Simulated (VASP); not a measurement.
# KBr (Fm-3m) in VASP: notebook

KBr is run at these levels: PBE; tasks: single point, relaxation of cell and atoms.

Everything below comes from runs of VASP 6.6.1. Logs are shortened: lines on timing, memory, paths and dates and some standing lists are left out, and cuts for length are marked.

## 1. The cell of the first run

It takes space group Fm-3m (No. 225, cubic). The conventional cell has a = 6.700 Å, b = 6.700 Å, c = 6.700 Å, α = 90.00°, β = 90.00°, γ = 90.00°. K (site symmetry m-3m) has 6 Br at 3.35 Å within 4.4 Å. Within 4.4 Å of Br (site symmetry m-3m) lie 6 K at 3.35 Å.

## 2. Single point, PBE

Input file INCAR:

```
SYSTEM = KBr
PREC     = Accurate       ! precision mode
ENCUT    = 520            ! plane-wave cutoff, eV
EDIFF    = 1E-6           ! SCF threshold, eV
ISMEAR   = -1             ! smearing method
SIGMA    = 0.01           ! smearing width, eV
LREAL    = .False.        ! projectors in reciprocal space
LASPH    = .True.         ! aspherical terms in the spheres
NELM     = 100            ! most SCF steps
ALGO     = Normal         ! electronic algorithm
ISIF     = 2              ! what is computed and relaxed
LWAVE    = .False.        ! write WAVECAR
LCHARG   = .True.         ! write CHGCAR
GGA      = PE             ! functional
LELF     = .True.         ! ELF
LVHAR    = .True.       
NBANDS   = 15             ! bands
```

Input file KPOINTS:

```
Automatic mesh
0
Gamma
  7 7 7
  0 0 0
```

Input file POSCAR:

```
KBr
1.0
    0.0000000000      3.3499580690      3.3499580690
    3.3499580690      0.0000000000      3.3499580690
    3.3499580690      3.3499580690      0.0000000000
K Br
1 1
Direct
    0.0000000000      0.0000000000      0.0000000000
    0.5000000000      0.5000000000      0.5000000000
```

Potentials or basis: VASP PAW PBE potentials, release 64 (K_sv, Br).

Run with:

```sh
cat potpaw_PBE.64/K_sv/POTCAR potpaw_PBE.64/Br/POTCAR > POTCAR
mpirun -np 1 vasp_std > vasp.out
```

OUTCAR:

```text
SYSTEM = KBr
   PREC = Accurate
   ENCUT = 520
   EDIFF = 1E-6
   ISMEAR = -1
   LREAL = .False.
   LASPH = .True.
   NELM = 100
   ISIF = 2
   GGA = PE

 ion  position               nearest neighbor table
   1  0.000  0.000  0.000-
   2  0.500  0.500  0.500-

  LATTYP: Found a face centered cubic cell.
 ALAT       =     6.6999161380

  Lattice vectors:

 A1 = (   0.0000000000,   3.3499580690,   3.3499580690)
 A2 = (   3.3499580690,   0.0000000000,   3.3499580690)
 A3 = (   3.3499580690,   3.3499580690,   0.0000000000)

Analysis of symmetry for initial positions (statically):
=====================================================================
 Subroutine PRICEL returns:
 Original cell was already a primitive cell.

 Routine SETGRP: Setting up the symmetry group for a
 face centered cubic supercell.

 Subroutine GETGRP returns: Found 48 space group operations
 (whereof 48 operations were pure point group operations)
 out of a pool of 48 trial point group operations.

The static configuration has the point symmetry O_h .

Analysis of symmetry for dynamics (positions and initial velocities):
=====================================================================
 Subroutine PRICEL returns:
 Original cell was already a primitive cell.

 Routine SETGRP: Setting up the symmetry group for a
 face centered cubic supercell.

 Subroutine GETGRP returns: Found 48 space group operations
 (whereof 48 operations were pure point group operations)
 out of a pool of 48 trial point group operations.

The dynamic configuration has the point symmetry O_h .

 Subroutine INISYM returns: Found 48 space group operations
 (whereof 48 operations are pure point group operations),
 and found     1 'primitive' translations

----------------------------------------------------------------------------------------

                                     Primitive cell

  volume of cell :      75.1879

  direct lattice vectors                    reciprocal lattice vectors
     0.000000000  3.349958069  3.349958069    -0.149255600  0.149255600  0.149255600
     3.349958069  0.000000000  3.349958069     0.149255600 -0.149255600  0.149255600
     3.349958069  3.349958069  0.000000000     0.149255600  0.149255600 -0.149255600

  length of vectors
     4.737556135  4.737556135  4.737556135     0.258518282  0.258518282  0.258518282

  position of ions in fractional coordinates (direct lattice)
     0.000000000  0.000000000  0.000000000
     0.500000000  0.500000000  0.500000000

  ion indices of the primitive-cell ions
   primitive index   ion index
                 1           1
                 2           2

----------------------------------------------------------------------------------------

 KPOINTS: Automatic mesh

Automatic generation of k-mesh.
 Grid dimensions read from file:
 generate k-points for:    7    7    7

 Generating k-lattice:

  Cartesian coordinates                     Fractional coordinates (reciprocal lattice)
    -0.021322229  0.021322229  0.021322229     0.142857143  0.000000000  0.000000000
     0.021322229 -0.021322229  0.021322229     0.000000000  0.142857143  0.000000000
     0.021322229  0.021322229 -0.021322229     0.000000000  0.000000000  0.142857143

  Length of vectors
     0.036931183  0.036931183  0.036931183

  Shift w.r.t. Gamma in fractional coordinates (k-lattice)
     0.000000000  0.000000000  0.000000000

 Subroutine IBZKPT returns following result:
 ===========================================

 Found     20 irreducible k-points:

 Following reciprocal coordinates:
            Coordinates               Weight
  0.000000  0.000000  0.000000      1.000000
  0.142857  0.000000  0.000000      8.000000
  0.285714  0.000000  0.000000      8.000000
  0.428571  0.000000  0.000000      8.000000
  0.142857  0.142857  0.000000      6.000000
  0.285714  0.142857  0.000000     24.000000
[... 12 lines left out ...]
 -0.428571  0.428571  0.142857     24.000000
 -0.285714  0.428571  0.142857     24.000000
   k-points           NKPTS =     20   k-points in BZ     NKDIM =     20   number of bands    NBANDS=     15
   number of dos      NEDOS =    301   number of ions     NIONS =      2
   total plane-waves  NPLWV =  46656
   dimension x,y,z NGX =    36 NGY =   36 NGZ =   36
   dimension x,y,z NGXF=    72 NGYF=   72 NGZF=   72
   ions per type =               1   1
   NGX,Y,Z   is equivalent  to a cutoff of  12.63, 12.63, 12.63 a.u.
   NGXF,Y,Z  is equivalent  to a cutoff of  25.27, 25.27, 25.27 a.u.
 SYSTEM =  KBr
   PREC   = accura    normal or accurate (medium, high low for compatibility)
   ISTART =      0    job   : 0-new  1-cont  2-samecut
   ICHARG =      2    charge: 1-file 2-atom 10-const
   ISPIN  =      1    spin polarized calculation?
   LNONCOLLINEAR =      F non collinear calculations
   LSORBIT =      F    spin-orbit coupling
   LASPH  =      T    aspherical Exc in radial PAW
   ENCUT  =  520.0 eV  38.22 Ry    6.18 a.u.   8.81  8.81  8.81*2*pi/ulx,y,z
   NELM   =    100;   NELMIN=  2; NELMDL= -5     # of ELM steps
   EDIFF  = 0.1E-05   stopping-criterion for ELM
   LREAL  =      F    real-space projection
   EDIFFG = 0.1E-04   stopping-criterion for IOM
   NSW    =      0    number of steps for IOM
   IBRION =     -1    ionic relax: 0-MD 1-quasi-New 2-CG
   NFREE  =      0    steps in history (QN), initial steepest desc. (CG)
   ISIF   =      2    stress and relaxation
   ISYM   =      2    0-nonsym 1-usesym 2-fastsym
   POTIM  = 0.5000    time-step for ionic-motion
   TEBEG  =    0.0;   TEEND  =   0.0 temperature during run
   PSTRESS=    0.0 pullay stress
   NELECT =      16.0000    total number of electrons
   NUPDOWN=      -1.0000    fix difference up-down
   EMIN   =  10.00;   EMAX   =-10.00  energy-range for DOS
   EFERMI =   0.00;   METHOD = LEGACY
   ISMEAR =    -1;   SIGMA  =   0.01  broadening in eV -4-tet -1-fermi 0-gaus
   EFERMI_NEDOS =   21; number of points for ismear=-14 and -15
   IALGO  =     38    algorithm
   IMIX   =      4    mixing-type and parameters
     AMIX     =   0.40;   BMIX     =  1.00
     AMIX_MAG =   1.60;   BMIX_MAG =  1.00
  volume/ion in A,a.u.               =      37.59       253.70
  Fermi-wavevector in a.u.,A,eV,Ry     =   0.977385  1.846989 12.997380  0.955280
  Thomas-Fermi vector in A             =   2.108078
   LORBIT       =      0    0 simple, 1 ext, 2 COOP (PROOUT), +10 PAW based schemes
   GGA     = PE    functional components
   LHFCALC =     F    Hartree Fock is set to
   AEXX    =    0.0000 exact exchange contribution
   IVDW    =     0    specifies the selected vdW correction
   LEPSILON=     F    determine dielectric tensor
   LRPA    =     F    only Hartree local field effects (RPA)
 non-spin polarized calculation
  energy-cutoff  :      520.00
  volume of cell :       75.19
 maximum number of plane-waves:      2085
   NGX = 17   NGY = 17   NGZ = 17

 number of electron      16.0000000 magnetization

 Free energy of the ion-electron system (eV)
  ---------------------------------------------------
  ext. energy  EPLUGINS =         0.00000000
  ---------------------------------------------------
  free energy    TOTEN  =        -6.22354427 eV

  energy without entropy =       -6.22354427  energy(sigma->0) =       -6.22354427

 E-fermi :  -1.6941     XC(G=0):  -7.1923

 val. band max:       -1.9132573264   @ k =   0.0000   0.0000   0.0000
 cond. band min:       2.4027676828   @ k =   0.0000   0.0000   0.0000
 fundamental gap:      4.3160250092
 Fermi energy:        -1.6940641044

 k-point     1 :       0.0000    0.0000    0.0000
  band No.  band energies     occupation
      1     -29.7935      2.00000
      2     -14.1529      2.00000
      3     -13.2673      2.00000
      4     -13.2673      2.00000
      5     -13.2673      2.00000
      6      -1.9133      2.00000
      7      -1.9133      2.00000
      8      -1.9133      2.00000
      9       2.4028      0.00000
     10       5.6775      0.00000
     11       5.6775      0.00000
     12       5.6775      0.00000
     13       6.4729      0.00000
     14       6.4729      0.00000
     15       9.5693      0.00000

 k-point     2 :       0.1429    0.0000    0.0000
  band No.  band energies     occupation
      1     -29.7927      2.00000
      2     -14.1904      2.00000
      3     -13.2681      2.00000
      4     -13.2681      2.00000
      5     -13.2183      2.00000
      6      -2.1736      2.00000
      7      -1.9729      2.00000
      8      -1.9729      2.00000
      9       2.8804      0.00000
     10       5.5515      0.00000
     11       5.9073      0.00000
     12       5.9073      0.00000
     13       6.7184      0.00000
     14       6.7184      0.00000
     15      10.2366      0.00000

 k-point     3 :       0.2857    0.0000    0.0000
  band No.  band energies     occupation
      1     -29.7908      2.00000
      2     -14.2635      2.00000
      3     -13.2702      2.00000
      4     -13.2702      2.00000
      5     -13.1194      2.00000
      6      -2.6483      2.00000
      7      -2.1006      2.00000
      8      -2.1006      2.00000
      9       3.8623      0.00000
     10       5.5761      0.00000
     11       6.5378      0.00000
     12       6.5378      0.00000
     13       7.3794      0.00000
     14       7.3794      0.00000
     15       9.7223      0.00000
[... 271 lines left out ...]
 k-point    19 :      -0.4286    0.4286    0.1429
  band No.  band energies     occupation
      1     -29.7880      2.00000
      2     -14.1459      2.00000
      3     -13.3173      2.00000
      4     -13.3037      2.00000
      5     -13.2106      2.00000
      6      -2.6420      2.00000
      7      -2.2903      2.00000
      8      -2.2860      2.00000
      9       4.5555      0.00000
     10       5.4967      0.00000
     11       6.5576      0.00000
     12       7.4865      0.00000
     13       7.7545      0.00000
     14       8.5434      0.00000
     15       8.9813      0.00000

 k-point    20 :      -0.2857    0.4286    0.1429
  band No.  band energies     occupation
      1     -29.7879      2.00000
      2     -14.1712      2.00000
      3     -13.3223      2.00000
      4     -13.3027      2.00000
      5     -13.1725      2.00000
      6      -2.5388      2.00000
      7      -2.5003      2.00000
      8      -2.2986      2.00000
      9       5.0990      0.00000
     10       5.7903      0.00000
     11       6.2300      0.00000
     12       6.9567      0.00000
     13       8.3917      0.00000
     14       8.4267      0.00000
     15       9.1204      0.00000

------------------------ aborting loop because EDIFF is reached ----------------------------------------

  FORCE on cell =-STRESS in cart. coord.  units (eV):
  Direction    XX          YY          ZZ          XY          YZ          ZX
  --------------------------------------------------------------------------------------
  -------------------------------------------------------------------------------------
  Total        0.0298623      0.0298623      0.0298623      0.0000000     -0.0000000      0.0000000
  in kB        0.6363358      0.6363358      0.6363358      0.0000000     -0.0000000      0.0000000
  external PRESSURE =       0.6363358 kB  Pullay stress =       0.0000000 kB

 VOLUME and BASIS-vectors are now :
 -----------------------------------------------------------------------------
  energy-cutoff  :      520.00
  volume of cell :       75.19
      direct lattice vectors                 reciprocal lattice vectors
     0.000000000  3.349958069  3.349958069    -0.149255600  0.149255600  0.149255600
     3.349958069  0.000000000  3.349958069     0.149255600 -0.149255600  0.149255600
     3.349958069  3.349958069  0.000000000     0.149255600  0.149255600 -0.149255600

 POSITION                                       TOTAL-FORCE (eV/Angst)
 -----------------------------------------------------------------------------------
      0.00000      0.00000      0.00000        -0.000000     -0.000000      0.000000
      3.34996      3.34996      3.34996         0.000000      0.000000     -0.000000
 -----------------------------------------------------------------------------------
    total drift:                                0.000000      0.000000      0.000000

  FREE ENERGIE OF THE ION-ELECTRON SYSTEM (eV)
  ---------------------------------------------------
  free  energy   TOTEN  =        -6.2235442654 eV

  energy  without entropy=       -6.2235442654  energy(sigma->0) =       -6.22354427
```

Run time: 46 s. Hardware: 1 thread of Intel Xeon 8259CL, shared host; peak memory 0.21 GiB.

Results:

- Free energy: -6.2235 eV
- Pressure: 0.1 GPa
- Band gap on the k mesh: 4.32 eV

Caveat: an odd mesh through Γ misses points on the zone boundary, where band edges can lie.

## 3. Relaxation of cell and atoms, PBE

This run uses another cell than the first one, of 35.76 Å³/atom.

Input file INCAR:

```
SYSTEM = KBr
ALGO     = Normal         ! electronic algorithm
EDIFF    = 1E-7           ! SCF threshold, eV
EDIFFG   = -0.01          ! ionic threshold
ENCUT    = 600            ! plane-wave cutoff, eV
GGA      = PE             ! functional
IBRION   = 2              ! ionic algorithm
ISIF     = 3              ! what is computed and relaxed
ISMEAR   = -1             ! smearing method
LASPH    = .TRUE.         ! aspherical terms in the spheres
LCHARG   = .FALSE.        ! write CHGCAR
LREAL    = .FALSE.        ! projectors in reciprocal space
LWAVE    = .FALSE.        ! write WAVECAR
NELM     = 80             ! most SCF steps
NSW      = 80             ! ionic steps
PREC     = Accurate       ! precision mode
SIGMA    = 0.01           ! smearing width, eV
```

Input file KPOINTS:

```
k-points
0
G
  7 7 7
  0 0 0
```

Input file POSCAR:

```
KBr
1.0
    0.0000000000      3.2945410000      3.2945410000
    3.2945410000      0.0000000000      3.2945410000
    3.2945410000      3.2945410000      0.0000000000
K Br
1 1
Direct
    0.0000000000      0.0000000000      0.0000000000
    0.5000000000      0.5000000000      0.5000000000
```

Potentials or basis: VASP PAW PBE potentials, release 64 (K_sv, Br).

Run with:

```sh
cat potpaw_PBE.64/K_sv/POTCAR potpaw_PBE.64/Br/POTCAR > POTCAR
mpirun -np 1 vasp_std > vasp.out
```

Run time: 2.4 min. Hardware: 1 thread of Intel Xeon 8259CL, shared host; peak memory 0.26 GiB.

It converged, with:

* Free energy: -6.2235 eV
* Relaxed volume: 37.89 Å³/atom
* Relaxed cell: a = 4.750 Å, b = 4.750 Å, c = 4.750 Å, α = 60.00°, β = 60.00°, γ = 60.00°
* Space group after relaxing (to 0.1 Å): Fm-3m (No. 225)
* Energy gained by relaxing: 5.1 meV/atom
* Ionic steps: 3
* Pressure after relaxing: 0.0 GPa
* Band gap on the k mesh: 4.30 eV

Step by step:
```csv
step,energy change (eV),largest force (eV/Å),pressure (GPa),volume (Å³)
1,0.0000,0.0000,0.85,71.52
2,-0.0077,0.0000,0.40,73.50
3,-0.0102,0.0000,-0.04,75.78
```

Final structure:
```
CELL_PARAMETERS angstrom
0.00000 3.35870 3.35870
3.35870 0.00000 3.35870
3.35870 3.35870 0.00000
ATOMIC_POSITIONS crystal
K 0.00000 0.00000 0.00000
Br 0.50000 0.50000 0.50000
```

Levels at points of the mesh, in eV from the valence-band top:
```tsv
k point	band 6	band 7	band 8	band 9	band 10	band 11
(0.00, 0.00, 0.00)	0.00	0.00	0.00	4.30	7.59	7.59
```

Caveat: an odd mesh through Γ misses points on the zone boundary, where band edges can lie.
